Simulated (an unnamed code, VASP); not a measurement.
# Cross-check of TlSe between VASP and the unnamed code

One calculation is typed for both programs; each brings its own data sets. How far apart do they land? The cell is taken from a series of runs on this material, whose earlier steps may have relaxed, scaled, displaced or heated it; both programs get it as it stands.

Method: plane waves, with VASP 6.6.1 beside it; PBEsol, in the unnamed code.

**1. The structure**

The cell holds 4 atoms: 2 Tl and 2 Se. Its edges and angles: a = 4.238 Å, b = 4.238 Å, c = 20.480 Å, α = 90.0°, β = 90.0°, γ = 120.0°. Vacuum lies along c.

**2. VASP: single point, PBEsol**

With cell and atoms fixed, the geometry can't cause a difference; cores, projectors, grids and the points listed under the comparison can.

Lines of VASP's logs that name or quote its potential files are left out.

INCAR reads:

```
SYSTEM = TlSe
ALGO = Normal ; EDIFF = 1E-6
ENCUT = 520 ; GGA = PS
ISIF = 2 ; ISMEAR = 0
LASPH = .TRUE. ; LCHARG = .FALSE.
LREAL = .FALSE. ; LWAVE = .FALSE.
NBANDS = 27 ; NELM = 80
PREC = Accurate ; SIGMA = 0.01
```

POSCAR reads:

```
TlSe
1.0
    4.2377166815      0.0000000000      0.0000000000
   -2.1188583408      3.6699703002      0.0000000000
    0.0000000000      0.0000000000     20.4800000000
Tl Se
2 2
Direct
    0.0000000000      0.0000000000      0.5709971777
    0.0000000000      0.0000000000      0.4290028223
    0.3333333333      0.6666666667      0.6338367221
    0.3333333333      0.6666666667      0.3661632779
```

KPOINTS reads:

```
k-points
0
G
  7 7 1
  0 0 0
```

PAW data sets: Tl_d and Se (PBE family, release 64).

The run is started by

```console
> mpirun -np 1 vasp_std > vasp.out
```

Numbers of over 12 decimals in the logs are rounded to 6 here.

Log:

```text
[banner, memory and clock lines left out]
POSCAR found type information on POSCAR TlSe
 POSCAR found :  2 types and       4 ions
|                                                                             |
|                                                                             |
|     You enforced a specific xc type in the INCAR file but a different       |
|     [... a line on the potential file left out ...]
|     I HOPE YOU KNOW WHAT YOU ARE DOING!                                     |
|                                                                             |

 LDA part: xc-table for (Slater+PW92), standard interpolation
 POSCAR, INCAR and KPOINTS ok, starting setup
 FFT: planning ... GRIDC
 FFT: planning ... GRID_SOFT
 FFT: planning ... GRID
 WAVECAR not read
 entering main loop
N       E                     dE             d eps       ncg     rms          rms(c)
DAV:   1     0.236114010563E+03    0.23611E+03   -0.15703E+04   448   0.109E+03
DAV:   2     0.380904244791E+01   -0.23230E+03   -0.22831E+03   529   0.233E+02
DAV:   3    -0.134857326999E+02   -0.17295E+02   -0.17154E+02   503   0.551E+01
DAV:   4    -0.138593132963E+02   -0.37358E+00   -0.37308E+00   525   0.869E+00
DAV:   5    -0.138667482934E+02   -0.74350E-02   -0.74347E-02   583   0.118E+00    0.764E+00
DAV:   6    -0.134319633520E+02    0.43478E+00   -0.99051E-01   450   0.599E+00    0.535E+00
DAV:   7    -0.134263655834E+02    0.55978E-02   -0.39872E-01   444   0.306E+00    0.118E+00
DAV:   8    -0.134187480199E+02    0.76176E-02   -0.45900E-02   496   0.149E+00    0.210E-01
DAV:   9    -0.134189354998E+02   -0.18748E-03   -0.65583E-03   459   0.370E-01    0.779E-02
DAV:  10    -0.134190341907E+02   -0.98691E-04   -0.39201E-04   527   0.993E-02    0.398E-02
DAV:  11    -0.134191036885E+02   -0.69498E-04   -0.13846E-04   465   0.578E-02    0.150E-02
DAV:  12    -0.134191182988E+02   -0.14610E-04   -0.32937E-05   456   0.269E-02    0.834E-03
DAV:  13    -0.134191517801E+02   -0.33481E-04   -0.32753E-05   444   0.192E-02    0.591E-03
DAV:  14    -0.134191943493E+02   -0.42569E-04   -0.70797E-06   457   0.106E-02    0.322E-03
DAV:  15    -0.134192160377E+02   -0.21688E-04   -0.29903E-06   433   0.656E-03    0.286E-03
DAV:  16    -0.134192303200E+02   -0.14282E-04   -0.92678E-07   414   0.464E-03    0.111E-03
DAV:  17    -0.134192458614E+02   -0.15541E-04   -0.71119E-07   368   0.377E-03    0.142E-03
DAV:  18    -0.134192548564E+02   -0.89950E-05   -0.26099E-07   328   0.226E-03    0.376E-04
DAV:  19    -0.134192591092E+02   -0.42528E-05   -0.14946E-07   354   0.138E-03    0.553E-04
DAV:  20    -0.134192601936E+02   -0.10844E-05   -0.38862E-08   349   0.813E-04    0.100E-04
DAV:  21    -0.134192603436E+02   -0.14999E-06   -0.39930E-09   310   0.215E-04
   1 F= -.13419260E+02 E0= -.13419260E+02  d E =-.209432E-19
```

From OUTCAR (step 2):

```text
 ion  position               nearest neighbor table
   1  0.000  0.000  0.571-   3 2.76   3 2.76   3 2.76   2 2.91
   2  0.000  0.000  0.429-   4 2.76   4 2.76   4 2.76   1 2.91
   3  0.333  0.667  0.634-   1 2.76   1 2.76   1 2.76
   4  0.333  0.667  0.366-   2 2.76   2 2.76   2 2.76

----------------------------------------------------------------------------------------

  volume of cell :     318.5110

  direct lattice vectors                    reciprocal lattice vectors
     4.237716682  0.000000000  0.000000000     0.235976134  0.136240885  0.000000000
    -2.118858341  3.669970300  0.000000000     0.000000000  0.272481769  0.000000000
     0.000000000  0.000000000 20.480000000     0.000000000  0.000000000  0.048828125

 Following reciprocal coordinates:
            Coordinates               Weight
  0.000000  0.000000  0.000000      1.000000
  0.142857 -0.000000  0.000000      6.000000
  0.285714 -0.000000  0.000000      6.000000
  0.428571  0.000000  0.000000      6.000000
  0.142857  0.142857  0.000000      6.000000
  0.285714  0.142857  0.000000     12.000000
  0.428571  0.142857  0.000000      6.000000
  0.285714  0.285714  0.000000      6.000000
   k-points           NKPTS =      8   k-points in BZ     NKDIM =      8   number of bands    NBANDS=     27
   number of dos      NEDOS =    301   number of ions     NIONS =      4
   total plane-waves  NPLWV = 163840
   dimension x,y,z NGX =    32 NGY =   32 NGZ =  160
   dimension x,y,z NGXF=    64 NGYF=   64 NGZF=  320
   ions per type =               2   2
   NGX,Y,Z   is equivalent  to a cutoff of  12.55, 12.55, 12.99 a.u.
   NGXF,Y,Z  is equivalent  to a cutoff of  25.11, 25.11, 25.98 a.u.
 SYSTEM =  TlSe
   PREC   = accura    normal or accurate (medium, high low for compatibility)
   ISTART =      0    job   : 0-new  1-cont  2-samecut
   ICHARG =      2    charge: 1-file 2-atom 10-const
[...]
7     -13.2405      2.00000
      8     -13.2320      2.00000
      9     -13.2320      2.00000
     10     -13.0013      2.00000
     11     -13.0013      2.00000
     12     -12.8205      2.00000
     13      -8.4446      2.00000
     14      -6.2340      2.00000
     15      -3.0565      2.00000
     16      -3.0565      2.00000
     17      -2.9673      2.00000
     18      -2.9673      2.00000
     19      -2.5724      2.00000
     20      -2.0175      0.00000
     21      -0.4271      0.00000
     22       2.2674      0.00000
     23       2.2674      0.00000
     24       3.0199      0.00000
     25       3.2176      0.00000
     26       3.5175      0.00000
     27       3.5176      0.00000

 k-point     2 :       0.1429   -0.0000    0.0000
  band No.  band energies     occupation
      1     -14.9256      2.00000
      2     -14.8919      2.00000
      3     -13.6392      2.00000
      4     -13.3914      2.00000
      5     -13.3210      2.00000
      6     -13.2205      2.00000
      7     -13.2177      2.00000
      8     -13.2134      2.00000
      9     -13.1825      2.00000
     10     -13.0031      2.00000
     11     -12.9909      2.00000
     12     -12.7884      2.00000
     13      -8.4272      2.00000
     14      -6.4277      2.00000
     15      -3.8777      2.00000
     16      -3.6369      2.00000
     17      -3.2586      2.00000
     18      -3.1426      2.00000
     19      -2.4885      2.00000
     20      -1.3689      0.00000
     21       0.2782      0.00000
     22       1.4396      0.00000
     23       2.4288      0.00000
     24       2.6419      0.00000
     25       3.2722      0.00000
     26       3.5129      0.00000
     27       3.8411      0.00000

 k-point     3 :       0.2857   -0.0000    0.0000
  band No.  band energies     occupation
      1     -14.8790      2.00000
      2     -14.8470      2.00000
      3     -13.6311      2.00000
      4     -13.3936      2.00000
      5     -13.2907      2.00000
      6     -13.1767      2.00000
      7     -13.1664      2.00000
      8     -13.1088      2.00000
      9     -13.0055      2.00000
     10     -12.9990      2.00000
     11     -12.9011      2.00000
     12     -12.6764      2.00000
     13      -8.5184      2.00000
     14      -7.0558      2.00000
     15      -4.7252      2.00000
     16      -4.0412      2.00000
     17      -3.6610      2.00000
     18      -3.4958      2.00000
     19      -2.7427      2.00000
     20      -1.1346      0.00000
     21       0.0358      0.00000
     22       1.8382      0.00000
     23       2.0397      0.00000
     24       2.6275      0.00000
     25       3.7943      0.00000
     26       3.9138      0.00000
     27       4.4048      0.00000

 k-point     4 :       0.4286    0.0000    0.0000
  band No.  band energies     occupation
      1     -14.8559      2.00000
      2     -14.8210      2.00000
      3     -13.6222      2.00000
      4     -13.3979      2.00000
      5     -13.3032      2.00000
      6     -13.1437      2.00000
      7     -13.1248      2.00000
      8     -13.1014      2.00000
      9     -13.0043      2.00000
     10     -12.8164      2.00000
     11     -12.7034      2.00000
     12     -12.4809      2.00000
     13      -8.7942      2.00000
     14      -7.6890      2.00000
     15      -4.8800      2.00000
     16      -4.0103      2.00000
     17      -3.9470      2.00000
     18      -3.7491      2.00000
     19      -3.2815      2.00000
     20      -1.3971      0.00000
     21      -0.1670      0.00000
     22       1.8033      0.00000
     23       1.8964      0.00000
     24       2.6636      0.00000
     25       4.5144      0.00000
     26       4.6227      0.00000
     27       4.7848      0.00000

------------------------ aborting loop because EDIFF is reached ----------------------------------------

  FORCE on cell =-STRESS in cart. coord.  units (eV):
  Direction    XX          YY          ZZ          XY          YZ          ZX
  --------------------------------------------------------------------------------------
  augment   196.05031   196.05034   194.85347     0.00003    -0.00000    -0.00000
  -------------------------------------------------------------------------------------
  Total       -1.8371355     -1.8371355     -1.4355475      0.0000000      0.0000000      0.0000000
  in kB       -9.2411782     -9.2411782     -7.2211061      0.0000000      0.0000000      0.0000000
  external PRESSURE =      -8.5678208 kB  Pullay stress =       0.0000000 kB

 VOLUME and BASIS-vectors are now :
 -----------------------------------------------------------------------------
  energy-cutoff  :      520.00
  volume of cell :      318.51
      direct lattice vectors                 reciprocal lattice vectors
     4.237716682  0.000000000  0.000000000     0.235976134  0.136240885  0.000000000
    -2.118858341  3.669970300  0.000000000     0.000000000  0.272481769  0.000000000
     0.000000000  0.000000000 20.480000000     0.000000000  0.000000000  0.048828125

 POSITION                                       TOTAL-FORCE (eV/Angst)
 -----------------------------------------------------------------------------------
      0.00000      0.00000     11.69402        -0.000000      0.000000      0.016953
      0.00000      0.00000      8.78598        -0.000000      0.000000     -0.016953
     -0.00000      2.44665     12.98098         0.000000     -0.000000     -0.265326
     -0.00000      2.44665      7.49902         0.000000     -0.000000      0.265326
 -----------------------------------------------------------------------------------
    total drift:                                0.000000     -0.000000     -0.000000

  FREE ENERGIE OF THE ION-ELECTRON SYSTEM (eV)
  ---------------------------------------------------
  free  energy   TOTEN  =       -13.4192603436 eV

  energy  without entropy=      -13.4192603436  energy(sigma->0) =      -13.41926034

[... 4 further parts left out ...]
```

**3. The unnamed code: single point, PBEsol**

The unnamed code runs on its default PAW (the set named soft_2) files.

The same cell, functional and mesh now go to the unnamed code, which takes its cutoff from its data sets.

input.yaml reads:

```yaml
crystal:
  lattice:
    - [4.2377166815, 0.0, 0.0]
    - [-2.1188583408, 3.6699703002, 0.0]
    - [0.0, 0.0, 20.48]
  atoms:
    - { symbol: Tl, position: [0.0, 0.0, 0.5709971777] }
    - { symbol: Tl, position: [0.0, 0.0, 0.4290028223] }
    - { symbol: Se, position: [0.3333333333, 0.6666666667, 0.6338367221] }
    - { symbol: Se, position: [0.3333333333, 0.6666666667, 0.3661632779] }
kpoints:
  mp_grid: { grid: [7, 7, 1] }
scf:
  occupations: { method: fixed }
hamiltonian:
  xc: pbesol
  pseudopotentials: { kind: paw }
output:
  optics:
    e_range: [0, 15]
    de: 0.05
    sigma: 0.1
    nscf_kmesh: { grid: [15, 15, 1] }
    bands: { spectra_wanted_up_to: 15 }
```

The run is started by

```console
> dft run input.yaml --threads 4 --pin off --max-ram 8192MiB --backend cpu --events-out ev --progress --plain --runs-dir out
```

Log:

```text
Engine: dft, x86_64-unknown-linux-gnu
Pseudopotentials: kind: paw
Pseudopotential: Tl, paw, valence charge 13, recommended cutoff 420 eV (normal), Tl.paw
Pseudopotential: Se, paw, valence charge 16, recommended cutoff 420 eV (normal), Se.paw
Functional definition: PBEsol
  exchange = pbesol_x
  correlation = pbesol_c
Crystal: 4 atoms, lattice volume = 318.511 Å³
Basis set: ecut = 420 eV, 6195 PW (Γ)
Bands: 35, of which v1, the nominal top of the filled ones, is band 29 counted from 1 (28 counted from 0)
Symmetry: 12 space group operations
Space group: P-6m2 (ITA 187), of the structure as read, at distance tolerance 6.8e-5 Å
k-points: 8 of 49 (time reversal used)
Non-local potential: Tl, projectors of the file, l = 0: 2, l = 1: 2, l = 2: 2, l = 3: 1
Non-local potential: Se, projectors of the file, l = 0: 2, l = 1: 2, l = 2: 3, l = 3: 1
PAW form: soft (Blöchl's): semilocal exchange-correlation on the pseudo side does not see the compensation charge
PAW frozen core: Tl, regenerated for the run's functional, and the local potential with it (the file was generated under x = pbe(κ = 0.804, μ = 0.219515), c = pbe(β = 0.066725))
PAW frozen core: Se, regenerated for the run's functional, and the local potential with it (the file was generated under x = pbe(κ = 0.804, μ = 0.219515), c = pbe(β = 0.066725))
PAW one-centre angular grid: Tl, 590 points (default); XC on 64 Gauss nodes
PAW one-centre angular grid: Se, 590 points (default); XC on 64 Gauss nodes
Initial density: superposition of atomic densities (neutral atoms: chi_scale 0, normalization atom), corrected by the library's trained network
Initial wavefunctions: pseudopotential atomic-orbital guess
Functional: x = pbesol(κ = 0.804, μ = 0.123457), c = pbesol(β = 0.046)
SCF iter   1: F=—  HF=-33440.229985 eV  |F-HF|=—  |Δ(HF+E_count)|=         —  Δρ=2.89e-3  dr2=5.18e-2  ethr=1.77e-3  ⟨swp⟩=5.1  Hψ=1033  notcnv=0  defer=32
preconditioner: auto → Resta (q_TF=auto, 2.054 Å⁻¹)  ε∞=2.2  [insulator: Δε(μ)=0.491 eV  Ē_g=11.859 eV  n_scr=54 (ndim 8)  ℏωp=12.8 eV  f_vac=0.582  ε∞_Penn≈2.2  vacuum switching on, ρ_ref=1.0e-2 e/Å³]
SCF iter   2: F=—  HF=-33440.220246 eV  |F-HF|=—  |Δ(HF+E_count)|=   9.74e-3  Δρ=1.29e-3  dr2=9.20e-3  ethr=8.93e-5  ⟨swp⟩=2.9  Hψ=437  notcnv=0  defer=32
SCF iter   3: F=—  HF=-33440.219123 eV  |F-HF|=—  |Δ(HF+E_count)|=   1.12e-3  Δρ=5.63e-4  dr2=2.20e-3  ethr=1.59e-5  ⟨swp⟩=3.8  Hψ=466  notcnv=0  defer=32
SCF iter   4: F=—  HF=-33440.219088 eV  |F-HF|=—  |Δ(HF+E_count)|=   3.53e-5  Δρ=1.47e-4  dr2=8.56e-5  ethr=3.79e-6  ⟨swp⟩=2.0  Hψ=435  notcnv=0  defer=32
SCF iter   5: F=—  HF=-33440.219170 eV  |F-HF|=—  |Δ(HF+E_count)|=   8.16e-5  Δρ=4.07e-5  dr2=8.47e-6  ethr=1.48e-7  ⟨swp⟩=2.0  Hψ=355  notcnv=0  defer=32
SCF iter   6: F=—  HF=-33440.219178 eV  |F-HF|=—  |Δ(HF+E_count)|=   8.77e-6  Δρ=8.15e-6  dr2=2.51e-7  ethr=1.46e-8  ⟨swp⟩=2.4  Hψ=436  notcnv=0  defer=16
SCF iter   7: F=—  HF=-33440.219082 eV  |F-HF|=—  |Δ(HF+E_count)|=   9.66e-5  Δρ=2.73e-6  dr2=2.17e-8  ethr=4.32e-10  ⟨swp⟩=2.1  Hψ=511  notcnv=0  defer=11
SCF iter   8: F=—  HF=-33440.219082 eV  |F-HF|=—  |Δ(HF+E_count)|=   4.15e-8  Δρ=8.70e-7  dr2=2.64e-9  ethr=3.73e-11  ⟨swp⟩=2.0  Hψ=503  notcnv=0  defer=11
SCF iter   9: F=—  HF=-33440.219082 eV  |F-HF|=—  |Δ(HF+E_count)|=   1.81e-9  Δρ=1.35e-7  dr2=7.70e-11  ethr=4.56e-12  ⟨swp⟩=2.1  Hψ=422  notcnv=0  defer=11
SCF iter  10: F=-33440.219082 eV  HF=-33440.219082 eV  |F-HF|=1.46e-11  |Δ(HF+E_count)|=  1.53e-10  Δρ=3.57e-8  dr2=5.01e-12  ethr=1.00e-12  ⟨swp⟩=12.5  Hψ=1163  notcnv=0
SCF 1 converged in 10 iterations: F = -33440.219082 eV  dr2 = 5.01e-12
  greatest PAW one-centre occupation: 1.000 electrons in one spin orbital (limit 2), on the Se atom at site 2 (counted from 0), in its partial waves of l = 2
NSCF: frozen V_eff on 27 k-points
NSCF: frozen V_eff on 1 k-points
[...]
output.optics: what the bands over the 96 summed would add to eps1, eps2 and the energy-loss function is held between a lower and an upper bound (8 Lanczos steps). eps1, eps2 and their loss function (loss_summed_bands) are given on every row as the summed bands alone make them. Along an axis, on a row where the two bounds hold the loss function to about 1 % of the greater of itself and 0.5 % of |1/eps|, its cell (loss_completed) is given, with the completed eps1 and eps2 that it is formed of (a cell that is left empty reads nan in the table and null in the record). The two bounds hold it so along every axis on all 301 rows up to 15.000 eV. [rest of the remark cut]
SCF converged after 10 iterations
Free energy (F): -33440.219082 eV
Harris-Foulkes:  -33440.219082 eV  (|F-HF|=1.46e-11)
Internal energy: -33440.219082 eV  (E = F + TS)
E sigma→0 (E₀):  -33440.219082 eV
Fermi energy:    -1.082237 eV
--- Per-component energies (eV) ---
  E_band       = -1297.386261
  E_kinetic    = 905.145995
  E_local      = -32711.970644  (includes V_loc(G=0)·N_el)
  E_nonlocal   = -545.872124
  E_hartree    = 15826.329824
  E_xc         = -658.861539
  E_vxc        = -474.023646  (∫ρ·V_xc dr)
  E_paw        = -23778.053150  (= ΣΔE_a)
  E_vpaw       = -123.324339  (= ΣTr[D̂ρ^β])
  E_aug_tail   = -0.001098  (compensation charges beyond the density's cutoff)
  E_ewald      = 7520.970222
  E_core_change = 2.093431  (= ΣΔE_core)
  E_smearing   = -0.000000  (= −TS)
  E_closure    = -0.000000  (closes the sum)
  Σ components = -33440.219082   (vs F -33440.219082, Δ=0.00e0)
--- Band table (eV; the first three rows and the last of 8) ---
  k-point 0: bands = [... 25 lower, -1.6495, -1.5605, -1.5605, -1.1641, -0.6020, 0.9865, 3.6783, 3.6783, ... 2 higher]
  k-point 1: bands = [... 25 lower, -2.2282, -1.8511, -1.7354, -1.0822, 0.0443, 1.6916, 2.8485, 3.8382, ... 2 higher]
  k-point 2: bands = [... 25 lower, -2.6335, -2.2528, -2.0880, -1.3367, 0.2792, 1.4463, 3.2480, 3.4494, ... 2 higher]
  k-point 7: bands = [... 25 lower, -3.3725, -2.8388, -2.3097, -2.0550, 0.5233, 1.9002, 2.9246, 4.0514, ... 2 higher]
```

Wall time 51 s (4 threads of AMD EPYC 9R14 (Zen 4), shared host); peak memory 1.7 GiB.

**4. Comparison**

Known differences besides the potentials themselves: fixed occupations in the unnamed code, narrow Gaussian smearing in VASP; the data sets hold 58 valence electrons in the unnamed code (on its default PAW (the set named soft_2) files) and 38 in VASP; the cutoff is 420 eV in the unnamed code and 520 eV in VASP; the unnamed code makes its cores anew for this functional, VASP keeps those of its PBE data sets. Total energies have different zeros and are not compared.

The two programs side by side:

| quantity | unnamed code | VASP | difference |
| --- | --- | --- | --- |
| gap on the k mesh (eV) | 0.480 | 0.471 | +0.009 |

A gap on the mesh is an upper bound, since the band edges may lie between its points; neither run holds spin-orbit coupling, which can move the band edges of a compound of Tl. Where the cell holds vacuum, a pressure given here is an average over it and none of the material.

**5. Summary of results**

| Property | Result |
| --- | --- |
| difference in gap on the k mesh (single point, PBEsol) | 0.0093 eV |

What this shows: The difference in gap on the k mesh is 0.0093 eV (single point, PBEsol), within the 0.08 eV picked in this series as the mark of a large difference. The data sets hold unlike numbers of valence electrons (58 in the unnamed code and 38 in VASP), so part of the differences may come from the potentials. How closely two codes agree says nothing of how well the functional describes the real material.

[Lines on the potential files, build, host, timing and source positions are cut from VASP's logs without a mark.]

[Logs are printed without paths, hosts, clocks, repeated set-up lines and the standing remarks that a program may print on its own settings, such as how far it seeks lower states.]

[Hosts, paths, dates, database ids (printed as entryN), source tags and the programs' standing remarks are cut or masked in the printed files.]

[VASP runs that did not converge can be left out without a line of their own.]
